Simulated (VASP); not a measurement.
# MgS (F-43m) in VASP: a series of runs

Runs on MgS. Level: PBEsol. Tasks: single point.

All numbers are computed with VASP 6.6.1; they aren't measurements. Logs are shortened: lines on timing, memory, paths and dates and some standing lists are left out, and cuts for length are marked.

**1. The structure**

It takes space group F-43m (No. 216, cubic). Conventional cell: a = 5.595 Å, b = 5.595 Å, c = 5.595 Å, α = 90.00°, β = 90.00°, γ = 90.00°. Around Mg (site symmetry -43m) lie 4 S at 2.42 Å. S (site symmetry -43m) has 4 Mg at 2.42 Å as nearest neighbours.

The cell comes from a database or a generator and needn't be the stable form of this composition.

**2. Single point, PBEsol**

Input file INCAR:

```
PREC = Accurate
ENCUT = 520
EDIFF = 1E-6
ISMEAR = 0
SIGMA = 0.01
LREAL = False
LASPH = True
NELM = 80
ALGO = Normal
ISIF = 2
LWAVE = False
LCHARG = False
GGA = PS
NBANDS = 11
```

Input file KPOINTS:

```
regular mesh
0
Gamma
  8 8 8
```

Input file POSCAR:

```
MgS
1.0
    0.0000000000      2.7973457195      2.7973457195
    2.7973457195      0.0000000000      2.7973457195
    2.7973457195      2.7973457195      0.0000000000
Mg S
1 1
Direct
    0.0000000000      0.0000000000      0.0000000000
    0.2500000000      0.2500000000      0.2500000000
```

Potentials or basis: VASP PAW PBE potentials, release 64 (Mg, S).

Launch:

```sh
$ cat potpaw_PBE.64/Mg/POTCAR potpaw_PBE.64/S/POTCAR > POTCAR
$ mpirun -np 1 vasp_std > vasp.out
```

OUTCAR:

```text
PREC = Accurate
   ENCUT = 520
   EDIFF = 1E-6
   ISMEAR = 0
   LREAL = False
   LASPH = True
   NELM = 80
   ISIF = 2
   GGA = PS

 ion  position               nearest neighbor table
   1  0.000  0.000  0.000-   2 2.42   2 2.42   2 2.42   2 2.42
   2  0.250  0.250  0.250-   1 2.42   1 2.42   1 2.42   1 2.42

  LATTYP: Found a face centered cubic cell.
 ALAT       =     5.5946914390

  Lattice vectors:

 A1 = (   0.0000000000,   2.7973457195,   2.7973457195)
 A2 = (   2.7973457195,   0.0000000000,   2.7973457195)
 A3 = (   2.7973457195,   2.7973457195,   0.0000000000)

Analysis of symmetry for initial positions (statically):
=====================================================================
 Subroutine PRICEL returns:
 Original cell was already a primitive cell.

 Routine SETGRP: Setting up the symmetry group for a
 face centered cubic supercell.

 Subroutine GETGRP returns: Found 24 space group operations
 (whereof 24 operations were pure point group operations)
 out of a pool of 48 trial point group operations.

The static configuration has the point symmetry T_d .

Analysis of symmetry for dynamics (positions and initial velocities):
=====================================================================
 Subroutine PRICEL returns:
 Original cell was already a primitive cell.

 Routine SETGRP: Setting up the symmetry group for a
 face centered cubic supercell.

 Subroutine GETGRP returns: Found 24 space group operations
 (whereof 24 operations were pure point group operations)
 out of a pool of 48 trial point group operations.

The dynamic configuration has the point symmetry T_d .

 Subroutine INISYM returns: Found 24 space group operations
 (whereof 24 operations are pure point group operations),
 and found     1 'primitive' translations

----------------------------------------------------------------------------------------

                                     Primitive cell

  volume of cell :      43.7793

  direct lattice vectors                    reciprocal lattice vectors
     0.000000000  2.797345719  2.797345719    -0.178740867  0.178740867  0.178740867
     2.797345719  0.000000000  2.797345719     0.178740867 -0.178740867  0.178740867
     2.797345719  2.797345719  0.000000000     0.178740867  0.178740867 -0.178740867

  length of vectors
     3.956044255  3.956044255  3.956044255     0.309588264  0.309588264  0.309588264

  position of ions in fractional coordinates (direct lattice)
     0.000000000  0.000000000  0.000000000
     0.250000000  0.250000000  0.250000000

  ion indices of the primitive-cell ions
   primitive index   ion index
                 1           1
                 2           2

----------------------------------------------------------------------------------------

 KPOINTS: regular mesh

Automatic generation of k-mesh.
 Grid dimensions read from file:
 generate k-points for:    8    8    8

 Generating k-lattice:

  Cartesian coordinates                     Fractional coordinates (reciprocal lattice)
    -0.022342608  0.022342608  0.022342608     0.125000000  0.000000000  0.000000000
     0.022342608 -0.022342608  0.022342608     0.000000000  0.125000000  0.000000000
     0.022342608  0.022342608 -0.022342608     0.000000000  0.000000000  0.125000000

  Length of vectors
     0.038698533  0.038698533  0.038698533

  Shift w.r.t. Gamma in fractional coordinates (k-lattice)
     0.000000000  0.000000000  0.000000000

 Subroutine IBZKPT returns following result:
 ===========================================

 Found     29 irreducible k-points:

 Following reciprocal coordinates:
            Coordinates               Weight
  0.000000  0.000000  0.000000      1.000000
  0.125000  0.000000  0.000000      8.000000
  0.250000  0.000000  0.000000      8.000000
  0.375000  0.000000  0.000000      8.000000
  0.500000  0.000000  0.000000      4.000000
  0.125000  0.125000  0.000000      6.000000
[... 16 lines left out ...]
  0.500000  0.250000  0.125000     48.000000
 -0.375000  0.250000  0.125000     24.000000
 [... further k-points ...]
   k-points           NKPTS =     29   k-points in BZ     NKDIM =     29   number of bands    NBANDS=     11
   number of dos      NEDOS =    301   number of ions     NIONS =      2
   total plane-waves  NPLWV =  27000
   dimension x,y,z NGX =    30 NGY =   30 NGZ =   30
   dimension x,y,z NGXF=    60 NGYF=   60 NGZF=   60
   ions per type =               1   1
   NGX,Y,Z   is equivalent  to a cutoff of  12.61, 12.61, 12.61 a.u.
   NGXF,Y,Z  is equivalent  to a cutoff of  25.21, 25.21, 25.21 a.u.
 SYSTEM =  unknown system
   PREC   = accura    normal or accurate (medium, high low for compatibility)
   ISTART =      0    job   : 0-new  1-cont  2-samecut
   ICHARG =      2    charge: 1-file 2-atom 10-const
   ISPIN  =      1    spin polarized calculation?
   LNONCOLLINEAR =      F non collinear calculations
   LSORBIT =      F    spin-orbit coupling
   LASPH  =      T    aspherical Exc in radial PAW
   ENCUT  =  520.0 eV  38.22 Ry    6.18 a.u.   7.36  7.36  7.36*2*pi/ulx,y,z
   NELM   =     80;   NELMIN=  2; NELMDL= -5     # of ELM steps
   EDIFF  = 0.1E-05   stopping-criterion for ELM
   LREAL  =      F    real-space projection
   EDIFFG = 0.1E-04   stopping-criterion for IOM
   NSW    =      0    number of steps for IOM
   IBRION =     -1    ionic relax: 0-MD 1-quasi-New 2-CG
   NFREE  =      0    steps in history (QN), initial steepest desc. (CG)
   ISIF   =      2    stress and relaxation
   ISYM   =      2    0-nonsym 1-usesym 2-fastsym
   POTIM  = 0.5000    time-step for ionic-motion
   TEBEG  =    0.0;   TEEND  =   0.0 temperature during run
   PSTRESS=    0.0 pullay stress
   NELECT =       8.0000    total number of electrons
   NUPDOWN=      -1.0000    fix difference up-down
   EMIN   =  10.00;   EMAX   =-10.00  energy-range for DOS
   EFERMI =   0.00;   METHOD = LEGACY
   ISMEAR =     0;   SIGMA  =   0.01  broadening in eV -4-tet -1-fermi 0-gaus
   EFERMI_NEDOS =   21; number of points for ismear=-14 and -15
   IALGO  =     38    algorithm
   IMIX   =      4    mixing-type and parameters
     AMIX     =   0.40;   BMIX     =  1.00
     AMIX_MAG =   1.60;   BMIX_MAG =  1.00
  volume/ion in A,a.u.               =      21.89       147.72
  Fermi-wavevector in a.u.,A,eV,Ry     =   0.928999  1.755554 11.742366  0.863040
  Thomas-Fermi vector in A             =   2.055235
   LORBIT       =      0    0 simple, 1 ext, 2 COOP (PROOUT), +10 PAW based schemes
   GGA     = PS    functional components
   LHFCALC =     F    Hartree Fock is set to
   AEXX    =    0.0000 exact exchange contribution
   IVDW    =     0    specifies the selected vdW correction
   LEPSILON=     F    determine dielectric tensor
   LRPA    =     F    only Hartree local field effects (RPA)
 non-spin polarized calculation
 Gauss-broadening in eV      SIGMA  =   0.01
  energy-cutoff  :      520.00
  volume of cell :       43.78
 maximum number of plane-waves:      1243
 NGX is ok and might be reduce to    30
   NGX = 15   NGY = 15   NGZ = 15

 number of electron       8.0000000 magnetization

 Free energy of the ion-electron system (eV)
  ---------------------------------------------------
  ext. energy  EPLUGINS =         0.00000000
  ---------------------------------------------------
  free energy    TOTEN  =        -8.91032683 eV

  energy without entropy =       -8.91032683  energy(sigma->0) =       -8.91032683

 E-fermi :   1.3161     XC(G=0):  -8.7158

 val. band max:        1.2288385133   @ k =   0.0000   0.0000   0.0000
 cond. band min:       4.7013350585   @ k =   0.0000   0.0000   0.0000
 fundamental gap:      3.4724965452
 Fermi energy:         1.3160964970

 k-point     1 :       0.0000    0.0000    0.0000
  band No.  band energies     occupation
      1     -10.1628      2.00000
      2       1.2288      2.00000
      3       1.2288      2.00000
      4       1.2288      2.00000
      5       4.7013      0.00000
      6       9.1923      0.00000
      7       9.1923      0.00000
      8       9.1923      0.00000
      9      12.0871      0.00000
     10      12.0871      0.00000
     11      15.0657      0.00000

 k-point     2 :       0.1250    0.0000    0.0000
  band No.  band energies     occupation
      1     -10.0677      2.00000
      2       0.5083      2.00000
      3       1.1730      2.00000
      4       1.1730      2.00000
      5       5.3841      0.00000
      6       9.0083      0.00000
      7       9.3765      0.00000
      8       9.3765      0.00000
      9      11.5998      0.00000
     10      11.5998      0.00000
     11      14.3243      0.00000

 k-point     3 :       0.2500    0.0000    0.0000
  band No.  band energies     occupation
      1      -9.8204      2.00000
      2      -0.7263      2.00000
      3       1.0471      2.00000
      4       1.0471      2.00000
      5       6.2353      0.00000
      6       9.0649      0.00000
      7       9.3911      0.00000
      8       9.3911      0.00000
      9      11.6675      0.00000
     10      11.6675      0.00000
     11      13.4596      0.00000

 k-point     4 :       0.3750    0.0000    0.0000
  band No.  band energies     occupation
      1      -9.5410      2.00000
      2      -1.7059      2.00000
      3       0.9321      2.00000
      4       0.9321      2.00000
      5       6.3880      0.00000
      6       9.0002      0.00000
      7       9.0002      0.00000
      8       9.6134      0.00000
      9      13.0237      0.00000
     10      13.0237      0.00000
     11      13.5269      0.00000

 k-point     5 :       0.5000    0.0000    0.0000
  band No.  band energies     occupation
      1      -9.4132      2.00000
      2      -2.0797      2.00000
      3       0.8872      2.00000
      4       0.8872      2.00000
      5       6.3508      0.00000
      6       8.8192      0.00000
      7       8.8192      0.00000
      8       9.8213      0.00000
      9      14.2173      0.00000
     10      14.5248      0.00000
     11      14.5248      0.00000
[... 211 lines left out ...]
 k-point    21 :       0.5000    0.5000    0.0000
  band No.  band energies     occupation
      1      -9.1711      2.00000
      2      -1.7265      2.00000
      3       0.1370      2.00000
      4       0.1370      2.00000
      5       4.9063      0.00000
      6       6.8179      0.00000
      7      12.6067      0.00000
      8      13.6791      0.00000
      9      13.6791      0.00000
     10      15.2870      0.00000
     11      15.2913      0.00000

 k-point    22 :       0.3750    0.2500    0.1250
  band No.  band energies     occupation
      1      -9.6282      2.00000
      2      -0.9372      2.00000
      3       0.3314      2.00000
      4       0.8311      2.00000
      5       6.9202      0.00000
      6       8.2337      0.00000
      7       8.7639      0.00000
      8      10.4913      0.00000
      9      10.9850      0.00000
     10      13.7158      0.00000
     11      15.7175      0.00000

 k-point    23 :       0.5000    0.2500    0.1250
  band No.  band energies     occupation
      1      -9.3956      2.00000
      2      -1.4712      2.00000
      3      -0.0369      2.00000
      4       0.6436      2.00000
      5       7.1399      0.00000
      6       8.0171      0.00000
      7       9.1699      0.00000
      8      10.3071      0.00000
      9      12.1696      0.00000
     10      14.8797      0.00000
     11      15.4146      0.00000

 k-point    24 :      -0.3750    0.2500    0.1250
  band No.  band energies     occupation
      1      -9.2916      2.00000
      2      -1.7039      2.00000
      3      -0.1452      2.00000
      4       0.5426      2.00000
      5       7.1962      0.00000
      6       7.7296      0.00000
      7      10.0710      0.00000
      8      10.0829      0.00000
      9      12.7340      0.00000
     10      14.1470      0.00000
     11      15.6130      0.00000

 [... further k-points ...]
[... 5 lines left out ...]
  --------------------------------------------------------------------------------------
  -------------------------------------------------------------------------------------
  Total        0.4890912      0.4890912      0.4890912      0.0000000      0.0000000      0.0000000
  in kB       17.8991319     17.8991319     17.8991319      0.0000000      0.0000000      0.0000000
  external PRESSURE =      17.8991319 kB  Pullay stress =       0.0000000 kB

 VOLUME and BASIS-vectors are now :
 -----------------------------------------------------------------------------
  energy-cutoff  :      520.00
  volume of cell :       43.78
      direct lattice vectors                 reciprocal lattice vectors
     0.000000000  2.797345719  2.797345719    -0.178740867  0.178740867  0.178740867
     2.797345719  0.000000000  2.797345719     0.178740867 -0.178740867  0.178740867
     2.797345719  2.797345719  0.000000000     0.178740867  0.178740867 -0.178740867

 POSITION                                       TOTAL-FORCE (eV/Angst)
 -----------------------------------------------------------------------------------
      0.00000      0.00000      0.00000        -0.000000      0.000000     -0.000000
      1.39867      1.39867      1.39867         0.000000     -0.000000      0.000000
 -----------------------------------------------------------------------------------
    total drift:                                0.000000      0.000000      0.000000

  FREE ENERGIE OF THE ION-ELECTRON SYSTEM (eV)
  ---------------------------------------------------
  free  energy   TOTEN  =        -8.9103268287 eV

  energy  without entropy=       -8.9103268287  energy(sigma->0) =       -8.91032683
```

It took 8.8 s on 1 thread of Intel Xeon 6975P-C (Granite Rapids), shared host; peak memory 0.17 GiB.

Results:

* Free energy: -8.9103 eV
* Pressure: 1.8 GPa
* Band gap on the k mesh: 3.47 eV, direct

Levels at points of the mesh, in eV from the valence-band top:
| k point | band 2 | band 3 | band 4 | band 5 | band 6 | band 7 |
| --- | --- | --- | --- | --- | --- | --- |
| (0.00, 0.00, 0.00) | 0.00 | 0.00 | 0.00 | 3.47 | 7.96 | 7.96 |
| (0.50, 0.00, 0.00) | -3.31 | -0.34 | -0.34 | 5.12 | 7.59 | 7.59 |
| (0.50, 0.50, 0.00) | -2.96 | -1.09 | -1.09 | 3.68 | 5.59 | 11.38 |

Caveat: the PAW data sets were made with another functional, which shifts forces and pressure a little.

**3. Single point, PBEsol**

This run uses another cell than the first one, of 23.24 Å³/atom, 1.062 times its volume.

Changes to INCAR since step 2:

```diff
@@ -2,3 +2,3 @@
 ENCUT = 520
-EDIFF = 1E-6
+EDIFF = 1E-7
 ISMEAR = 0
@@ -7,3 +7,3 @@
 LASPH = True
-NELM = 80
+NELM = 60
 ALGO = Normal
```

KPOINTS is that of step 2.

Input file POSCAR:

```
MgS
1.0
    0.0000000000      2.8538729840      2.8538729840
    2.8538729840      0.0000000000      2.8538729840
    2.8538729840      2.8538729840      0.0000000000
Mg S
1 1
Direct
    0.0000000000      0.0000000000      0.0000000000
    0.2500000000      0.2500000000      0.2500000000
```

Potentials or basis: VASP PAW PBE potentials, release 64 (Mg, S).

Launch:

```sh
$ cat potpaw_PBE.64/Mg/POTCAR potpaw_PBE.64/S/POTCAR > POTCAR
$ mpirun -np 1 vasp_std > vasp.out
```

Run time: 10 s. Hardware: 1 thread of Intel Xeon 6975P-C (Granite Rapids), shared host; peak memory 0.17 GiB.

Results (log left out):

| Property | Result |
| --- | --- |
| Free energy | -8.9101 eV |
| Pressure | -1.7 GPa |
| Band gap on the k mesh | 3.18 eV, direct |

Levels at points of the mesh, in eV from the valence-band top:
| k point | band 1 | band 2 | band 3 | band 4 | band 5 | band 6 | band 7 | band 8 | band 9 |
| --- | --- | --- | --- | --- | --- | --- | --- | --- | --- |
| (0.00, 0.00, 0.00) | -11.19 | 0.00 | 0.00 | 0.00 | 3.18 | 7.81 | 7.81 | 7.81 | 10.73 |
| (0.50, 0.00, 0.00) | -10.53 | -3.10 | -0.32 | -0.32 | 4.91 | 7.51 | 7.51 | 8.31 | 12.52 |
| (0.50, 0.50, 0.00) | -10.32 | -2.78 | -1.02 | -1.02 | 3.73 | 5.51 | 10.80 | 11.97 | 11.97 |

Caveat: the PAW data sets were made with another functional, which shifts forces and pressure a little.
